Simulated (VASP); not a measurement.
**BeNi3: single point with PBEsol**

BeNi3:

```
Be Ni
1.0
     3.38670    0.00000    0.00000
     0.00000    3.38670    0.00000
     0.00000    0.00000    3.38670
Be Ni
1 3
Direct
  0.00000 0.00000 0.00000
  0.00000 0.50000 0.50000
  0.50000 0.00000 0.50000
  0.50000 0.50000 0.00000
```

```json
{
  "Program": "VASP 6.6.1",
  "Task": "single point",
  "Functional": "PBEsol",
  "Potentials or basis": "VASP PAW PBE potentials, release 64 (Be, Ni)",
  "Cutoff": "520 eV",
  "k mesh": "6 × 6 × 6",
  "Occupations": "gaussian, width 0.05 eV",
  "Spin": "collinear spin, ferromagnetic start",
  "Starting moments": "[0.0, 1.5, 1.5, 1.5] μB",
  "Dipole correction": "no",
  "Further INCAR settings": "ALGO = Normal; EDIFF = 1e-06; NBANDS = 28"
}
```

* Pressure: -0.1 GPa
* Net moment: 0.99 μB per cell
* Site moments: Be -0.02; Ni +0.34 μB
* Valence electrons inside the program's atomic spheres: Be 1.01; Ni 9.49

Levels at points of the mesh, in eV from the Fermi level:
Spin up:
```
           k point  band 14  band 15  band 16  band 17  band 18  band 19
(0.00, 0.00, 0.00)     0.02     0.02     0.02     1.27     1.27     1.27
(0.50, 0.00, 0.00)    -1.30    -1.06    -0.49     0.02     5.81     5.81
(0.50, 0.50, 0.00)    -1.09    -0.91    -0.71     0.08     1.19     1.19
(0.50, 0.50, 0.50)    -0.99    -0.99    -0.20    -0.18    -0.18    -0.18
```
Spin down:
```csv
k point,band 13,band 14,band 15,band 16,band 17,band 18,band 19,band 20
"(0.00, 0.00, 0.00)",0.26,0.54,0.54,0.54,1.24,1.24,1.24,9.15
"(0.50, 0.00, 0.00)",-0.92,-0.92,-0.70,-0.20,0.54,5.87,5.87,7.55
"(0.50, 0.50, 0.00)",-1.15,-0.62,-0.60,-0.54,0.26,1.55,1.55,7.96
"(0.50, 0.50, 0.50)",-1.09,-0.71,-0.71,-0.20,0.30,0.30,0.30,5.36
```

It took 58 s on 1 thread of AMD EPYC 7R43 64-Core Processor (Zen 3), with other jobs on the host, peak memory 0.15 GiB.

Caveat: the PAW data sets were made with another functional, which shifts forces and pressure a little.
